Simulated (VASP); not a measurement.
# Germanium: structure and properties in VASP, part 5 of 5

How well does PBEsol reproduce what experiment finds for Germanium? The cell is relaxed first, and properties follow on it. The start is a cell from a database of measured crystal structures.

VASP 6.6.1, plane waves and PAW; the level of theory is named at each step.

Still holding for the runs below: Spin-orbit coupling is off here; it would split degenerate levels, and it lifts a valence top of Ge p states by about 0.1 eV.

So far, least gap on mesh and path (eV): step 11 (bands along the symmetry lines (HSE06)) 0.887.

## (12) Band structure (TB-mBJ)

This step: TB-mBJ; plane waves and PAW (Ge_d) (VASP 6.6.1).

The mesh alone shows little of the dispersion and can miss band extrema, so KPOINTS_OPT adds a path through the symmetry points after the self-consistent cycle. TB-mBJ is a local potential fitted to gaps: it costs far less than a hybrid but gives no energy.

The input, INCAR:

```
SYSTEM = Ge
PREC = Accurate
ENCUT = 410
EDIFF = 1E-06
NELM = 150
ISMEAR = 0
SIGMA = 0.05
LREAL = .FALSE.
ALGO = Normal
METAGGA = MBJ
LASPH = .TRUE.
NBANDS = 26
LORBIT = 11
LWAVE = .FALSE.
LCHARG = .FALSE.
KPAR = 2
```

The input, POSCAR:

```
Ge
1.0
    0.0000000000      2.8320545834      2.8320545834
    2.8320545834      0.0000000000      2.8320545834
    2.8320545834      2.8320545834      0.0000000000
Ge
2
Direct
    0.0000000000      0.0000000000      0.0000000000
    0.2500000000      0.2500000000      0.2500000000
```

The input, KPOINTS:

```
Automatic mesh
0
Gamma
7 7 7
0 0 0
```

The input, KPOINTS_OPT:

```
Line mode
16
Line-mode
Reciprocal
  0.00000000   0.00000000   0.00000000 GAMMA
  0.50000000   0.00000000   0.50000000 X

  0.50000000   0.00000000   0.50000000 X
  0.50000000   0.25000000   0.75000000 W

  0.50000000   0.25000000   0.75000000 W
  0.37500000   0.37500000   0.75000000 K

  0.37500000   0.37500000   0.75000000 K
  0.00000000   0.00000000   0.00000000 GAMMA

  0.00000000   0.00000000   0.00000000 GAMMA
  0.50000000   0.50000000   0.50000000 L

  0.50000000   0.50000000   0.50000000 L
  0.62500000   0.25000000   0.62500000 U

  0.62500000   0.25000000   0.62500000 U
  0.50000000   0.25000000   0.75000000 W

  0.50000000   0.25000000   0.75000000 W
  0.50000000   0.50000000   0.50000000 L

  0.50000000   0.50000000   0.50000000 L
  0.37500000   0.37500000   0.75000000 K

  0.62500000   0.25000000   0.62500000 U
  0.50000000   0.00000000   0.50000000 X
```

The projector-augmented-wave data sets are Ge_d (PBE family, release 64).

Launch:

```console
mpirun -np 2 vasp_std
```

The program printed:

```text
[banner, memory and clock lines left out]
running    2 mpi-ranks, on    1 nodes
 distrk:  each k-point on    1 cores,    2 groups
 distr:  one band on    1 cores,    1 groups

 POSCAR found type information on POSCAR Ge
 POSCAR found :  1 types and       2 ions
 [... a notice as in an earlier step ...]

 LDA part: xc-table for (None), standard interpolation
 POSCAR, INCAR and KPOINTS ok, starting setup
 FFT: planning ... GRIDC
 FFT: planning ... GRID_SOFT
 FFT: planning ... GRID
 WAVECAR not read
 entering main loop
       N       E                     dE             d eps       ncg     rms          rms(c)
DAV:   1     0.405203383312E+03    0.40520E+03   -0.11344E+04  1318   0.257E+03
DAV:   2     0.244898363482E+03   -0.16031E+03   -0.15265E+03  1040   0.494E+02
DAV:   3     0.219743845343E+03   -0.25155E+02   -0.24965E+02  1146   0.112E+02
DAV:   4     0.219026272129E+03   -0.71757E+00   -0.71713E+00  1208   0.218E+01
DAV:   5     0.219014508930E+03   -0.11763E-01   -0.11762E-01  1192   0.296E+00    0.393E+00
DAV:   6     0.219723093372E+03    0.70858E+00   -0.33352E+00  1420   0.216E+01    0.188E+00
DAV:   7     0.219469303205E+03   -0.25379E+00   -0.34148E-01  1416   0.732E+00    0.122E+00
DAV:   8     0.219057824577E+03   -0.41148E+00   -0.31020E-01  1424   0.538E+00    0.412E-01
DAV:   9     0.219087178822E+03    0.29354E-01   -0.62612E-02  1230   0.251E+00    0.391E-01
DAV:  10     0.219189257521E+03    0.10208E+00   -0.43363E-03  1308   0.442E-01    0.292E-01
DAV:  11     0.219591931009E+03    0.40267E+00   -0.33460E-02  1368   0.312E+00    0.120E-01
DAV:  12     0.219590644792E+03   -0.12862E-02   -0.33079E-03  1200   0.370E-01    0.112E-01
DAV:  13     0.219405797648E+03   -0.18485E+00   -0.65196E-03  1068   0.643E-01    0.181E-01
DAV:  14     0.219384445213E+03   -0.21352E-01   -0.64951E-03  1142   0.365E-01    0.231E-01
DAV:  15     0.219409328870E+03    0.24884E-01   -0.58486E-04  1106   0.152E-01    0.177E-01
DAV:  16     0.219455576193E+03    0.46247E-01   -0.38617E-04  1070   0.155E-01    0.124E-01
DAV:  17     0.219477338850E+03    0.21763E-01   -0.19621E-04  1126   0.842E-02    0.105E-01
DAV:  18     0.219512724783E+03    0.35386E-01   -0.21077E-04  1074   0.791E-02    0.628E-02
DAV:  19     0.219538433240E+03    0.25708E-01   -0.20627E-04  1104   0.104E-01    0.357E-02
DAV:  20     0.219552038792E+03    0.13606E-01   -0.58136E-05  1170   0.626E-02    0.230E-02
DAV:  21     0.219558498136E+03    0.64593E-02   -0.11003E-05  1108   0.273E-02    0.169E-02
DAV:  22     0.219567487737E+03    0.89896E-02   -0.96556E-06   928   0.166E-02    0.698E-03
DAV:  23     0.219574269523E+03    0.67818E-02   -0.15050E-05   946   0.157E-02    0.119E-03
DAV:  24     0.219574317531E+03    0.48008E-04   -0.42906E-06  1024   0.152E-02    0.519E-04
DAV:  25     0.219574800193E+03    0.48266E-03   -0.35263E-07   592   0.475E-03    0.248E-04
DAV:  26     0.219575062089E+03    0.26190E-03   -0.16880E-07   570   0.419E-03    0.431E-04
DAV:  27     0.219574658927E+03   -0.40316E-03   -0.70589E-08   568   0.216E-03    0.250E-04
DAV:  28     0.219574889737E+03    0.23081E-03   -0.17385E-08   568   0.101E-03    0.916E-05
DAV:  29     0.219574908554E+03    0.18817E-04   -0.75469E-09   568   0.652E-04    0.855E-05
DAV:  30     0.219574964106E+03    0.55552E-04   -0.11566E-09   562   0.275E-04    0.105E-04
DAV:  31     0.219574958737E+03   -0.53685E-05   -0.47841E-10   562   0.210E-04    0.691E-05
DAV:  32     0.219574903270E+03   -0.55467E-04   -0.49938E-10   558   0.181E-04    0.166E-05
DAV:  33     0.219574886756E+03   -0.16514E-04   -0.36349E-10   562   0.115E-04    0.229E-05
DAV:  34     0.219574883986E+03   -0.27697E-05   -0.61565E-11   558   0.506E-05    0.229E-05
DAV:  35     0.219574895984E+03    0.11997E-04   -0.13950E-11   556   0.323E-05    0.865E-06
DAV:  36     0.219574905585E+03    0.96012E-05   -0.25389E-11   556   0.361E-05    0.360E-06
DAV:  37     0.219574902241E+03   -0.33444E-05   -0.99117E-12   556   0.204E-05    0.183E-06
DAV:  38     0.219574901179E+03   -0.10613E-05   -0.19259E-12   556   0.101E-05    0.258E-06
DAV:  39     0.219574903077E+03    0.18981E-05   -0.32531E-13   556   0.466E-06    0.995E-07
DAV:  40     0.219574904036E+03    0.95859E-06    0.26662E-14   556   0.307E-06
   1 F= 0.21957490E+03 E0= 0.21957490E+03  d E =-.362697E-24
 Start KPOINTS_OPT (optional k-point list driver)
k-point batch [1-20\160]
       N       E                     dE             ncg
DAV:   1    -0.409272771233E+04   -0.14597E+05     1276
DAV:   2    -0.745372453085E+04   -0.33610E+04     1048
DAV:   3    -0.796640471950E+04   -0.51268E+03     1138
DAV:   4    -0.798180962242E+04   -0.15405E+02     1152
DAV:   5    -0.798209442741E+04   -0.28480E+00     1190
DAV:   6    -0.798210416633E+04   -0.97389E-02     1188
DAV:   7    -0.798210463403E+04   -0.46770E-03     1300
DAV:   8    -0.798210464909E+04   -0.15062E-04     1036
DAV:   9    -0.798210464978E+04   -0.68703E-06      708
[...]
k-point batch [141-160\160]
       N       E                     dE             ncg
DAV:   1    -0.440450865825E+04   -0.22470E+05     1296
DAV:   2    -0.762202372974E+04   -0.32175E+04     1040
DAV:   3    -0.811754765928E+04   -0.49552E+03     1270
DAV:   4    -0.813234900055E+04   -0.14801E+02     1182
DAV:   5    -0.813262563637E+04   -0.27664E+00     1290
DAV:   6    -0.813263476013E+04   -0.91238E-02     1156
DAV:   7    -0.813263519890E+04   -0.43877E-03     1422
DAV:   8    -0.813263521235E+04   -0.13456E-04      978
DAV:   9    -0.813263521296E+04   -0.60741E-06      746
```

The job ended after 70 s (2 MPI ranks of Intel Xeon Platinum 8259CL at 2.50GHz (Skylake/Cascade Lake), shared host; peak memory 0.33 GiB; 2.3 min of CPU time).

From OUTCAR (step 12):

```text
   NELECT =      28.0000    total number of electrons

 E-fermi :   5.3451

 k-point     1 :       0.0000    0.0000    0.0000
  band No.  band energies     occupation
    ...
     10     -19.8260      2.00000
     11      -7.5843      2.00000
     12       4.9969      2.00000
     13       4.9969      2.00000
     14       5.0010      2.00000
     15       5.7331      0.00000
     16       7.8169      0.00000
     17       7.8169      0.00000
     18       7.8224      0.00000
     19      12.0888      0.00000
    ...

  Total     -210.3652863   -210.3652863   -210.3652863      0.0000000      0.0000000      0.0000000
  in kB    -7419.0757298  -7419.0757298  -7419.0757298      0.0000000      0.0000000      0.0000000
  external PRESSURE =   -7419.0757298 kB  Pullay stress =       0.0000000 kB

 POSITION                                       TOTAL-FORCE (eV/Angst)
 -----------------------------------------------------------------------------------
      0.00000      0.00000      0.00000        -0.000000     -0.000000     -0.000000
      1.41603      1.41603      1.41603         0.000000      0.000000      0.000000
 -----------------------------------------------------------------------------------
    total drift:                                0.000000      0.000000     -0.000000

  FREE ENERGIE OF THE ION-ELECTRON SYSTEM (eV)
  ---------------------------------------------------
  free  energy   TOTEN  =       219.5749040358 eV

  energy  without entropy=      219.5749040358  energy(sigma->0) =      219.57490404

[... 9 parts as in an earlier step ...]

[... 8 further parts left out ...]
```

This functional is a potential without an energy, so its energies, forces and stress mean nothing and are not read.

Numbers from this step:

| Item | Value |
| --- | --- |
| SCF cycles | 40 |
| bands | 26 |
| irreducible k-points | 20 |
| Fermi energy | 5.345 eV |
| least gap on mesh and path | 0.7099 eV |
| least direct gap on mesh and path | 0.7321 eV |
| conduction bottom at k | 0.5, 0.5, 0.5 |

Electronic bands along the path, in eV, zero at the valence-band top; v1 is the highest filled band, c1 the lowest empty one:

```csv
point,v4,v3,v2,v1,c1,c2,c3,c4
Γ,-12.59,0.00,0.00,0.00,0.73,2.82,2.82,2.82
0.53 of the way,-11.44,-4.79,-2.08,-2.08,1.34,3.07,6.37,6.37
X,-8.69,-8.69,-2.98,-2.98,1.22,1.23,10.00,10.01
0.53 of the way,-8.64,-8.64,-3.43,-3.42,2.49,2.50,7.78,7.78
W,-8.60,-8.60,-3.73,-3.72,4.71,4.71,5.06,5.06
0.47 of the way,-9.01,-8.22,-4.01,-3.13,2.77,4.58,6.26,6.43
K,-9.17,-8.10,-4.13,-2.55,1.61,4.46,7.70,7.70
0.47 of the way,-11.34,-5.27,-2.96,-0.97,2.46,4.27,4.56,5.58
Γ,-12.59,0.00,0.00,0.00,0.73,2.82,2.82,2.82
0.53 of the way,-11.75,-4.78,-0.91,-0.91,1.13,3.93,3.93,6.39
L,-10.51,-7.36,-1.36,-1.36,0.71,4.02,4.02,7.76
0.53 of the way,-10.07,-7.40,-3.44,-1.94,2.07,4.60,5.47,7.23
U,-9.17,-8.10,-4.13,-2.55,1.61,4.46,7.70,7.70
0.53 of the way,-9.01,-8.22,-4.01,-3.13,2.77,4.58,6.26,6.43
W,-8.60,-8.60,-3.73,-3.72,4.71,4.71,5.06,5.06
0.47 of the way,-9.92,-7.46,-3.64,-2.32,2.92,3.79,6.31,7.20
L,-10.51,-7.36,-1.36,-1.36,0.71,4.02,4.02,7.76
0.47 of the way,-10.17,-7.37,-3.18,-1.83,2.06,4.28,5.16,7.60
K,-9.17,-8.10,-4.13,-2.55,1.61,4.46,7.70,7.70
jump to U,-9.17,-8.10,-4.13,-2.55,1.61,4.46,7.70,7.70
0.47 of the way,-8.81,-8.52,-3.55,-2.85,1.34,2.38,8.99,9.07
X,-8.69,-8.69,-2.98,-2.98,1.22,1.23,10.00,10.01
```

The electronic bands as a text plot (rows in eV, shown from -8.0 to 6.7 only):

```
    6.4 |    +         +  +           +      +  +   +       +
    5.8 |            +     +++                   + + +      +
    5.2 |   +         +  +  + ++     +      +++   +   +    +
    4.6 |             +++    +             ++  +++++   +  ++ +
    4.0 |  +         ++       + +   ++++++++       ++++++++
    3.3 | + ++      +         +++  ++            +  +         +
    2.7 |+ +  +        +     +  ++++                 +
    2.1 | ++   +   +      +++ +++           ++  +     +    ++  +
    1.5 |   +++ +++     ++         +++     +  ++       + ++  ++++
    0.9 |+     ++                ++   +++++             +
    0.3 |                        **
   -0.3 |**                   **** ***
   -1.0 |  *                 *  *  *  **
   -1.6 | * *              **  *        *****         *****
   -2.2 |  * **          **   * *   *      * **      * * * **
   -2.8 |      ****     *    *                 **   * *   *  ****
   -3.4 |   *      *****    *  *     *      *    * * *     *   *
   -4.0 |             ******  *              ********       ***
   -4.6 |    *                        *
   -5.2 |     *              *
   -5.9 |                              *
   -6.5 |      *           **           *
   -7.1 |                                ****         *****
   -7.7 |       *        **                  **    ***     ***
         Γ       X    W  K        Γ      L     U  W     L   K|U X
```

The gap moves by -0.18 eV against HSE06, which ran on another mesh.

## (13) Summary of results

```yaml
relaxed_volume: 22.71 Å³/atom
relaxed_conventional_cell_a_b_c: 5.664, 5.664, 5.664 Å
space_group_after_relaxing_within_0p02_a: Fd-3m (No. 227)
band_gap: none; the bands touch or overlap by little
dos_at_the_fermi_level: 1.5e-4 states/eV/cell
highest_zone_centre_mode: 283 cm⁻¹
shallowest_level_of_the_frozen_cores: Ge1 3p, 110.9 eV deep
band_gap_pbesol_soc: none; the bands touch or overlap by little
band_gap_hse06: 0.887 eV, indirect (least direct gap of that run 0.949 eV)
band_gap_tb_mbj: 0.710 eV, indirect (least direct gap of that run 0.732 eV)
```

What this shows: With PBEsol, Germanium relaxes to 22.71 Å³/atom in space group Fd-3m (held by the symmetry of the run) and has valence and conduction bands that touch or overlap by little (a semimetal, or a small gap that this level closes) (HSE06 opens 0.887 eV) (TB-mBJ opens 0.710 eV). Against the listed cell the volume lies +0.3 %. Zone-centre phonons (PBEsol): The highest mode in this list at Γ lies at 282.6 cm⁻¹. Bands along the symmetry lines (PBEsol + SOC): Of the bands kept, 2 cross the Fermi level on this path (spinor bands, one electron each). Bands along the symmetry lines (HSE06): On this path the gap is indirect, 0.89 eV, with the valence top at Γ and the conduction bottom at L. The least direct gap is 0.95 eV. Band structure (TB-mBJ): The path shows an indirect gap of 0.71 eV (valence top at Γ, conduction bottom at L). The least direct gap is 0.73 eV. The other levels ran on the cell relaxed with PBEsol, and without spin-orbit coupling unless named. LASPH was switched on together with spin-orbit coupling, so shifts put down to the coupling hold both changes. Modes at Γ alone can't show that the crystal is stable at other wave vectors, and the LO-TO splitting is not included. No search among competing phases was made. All values are for a static lattice at zero temperature.

Comparison with the measured values:

```
                                      quantity  measured          PBEsol            HSE06           TB-mBJ
                        lattice constant a (Å)     5.658  5.664 (+0.1 %)                -                -
                    band gap (direct gap) (eV)     0.807               -  0.95 (+0.14 eV)  0.73 (-0.07 eV)
Raman mode, Ge-Ge optical phonon peak … (cm⁻¹)       300    283 (-5.8 %)                -                -
```

Measured values from pmc:9151678 (2022), arxiv:2109.02782 (2021) and pmc:9440008 (2022).

Verdict: The lattice constant a is off by +0.1 %: good agreement. For the band gap, of the levels listed nearest comes TB-mBJ (-0.07 eV, good agreement) and farthest HSE06 (+0.14 eV, good agreement). An optical gap can lie under the band gap by the exciton's binding. Zero-point and thermal motion shift the measured gap. The Raman mode is off by -5.8 %: fair agreement. The grades are ours: good and fair within 0.7 and 1.5 % for the lattice constant a and 3 and 7 % for the Raman mode. For lattice constants and Raman mode the calculation has a static lattice, without zero-point motion or thermal expansion.

[Lines on the potential files, build, host, timing and source positions are cut from VASP's logs without a mark.]

[Logs are printed without paths, hosts, clocks, repeated set-up lines and the standing remarks that a program may print on its own settings, such as how far it seeks lower states.]

[Hosts, paths, dates, database ids (printed as entryN), source tags and the programs' standing remarks are cut or masked in the printed files.]

[A measured line is paired with the nearest computed mode of its activity, which favours agreement.]

[In band tables of VASP the shares of atoms and orbitals are scaled to a sum of 1 inside the atoms' spheres.]
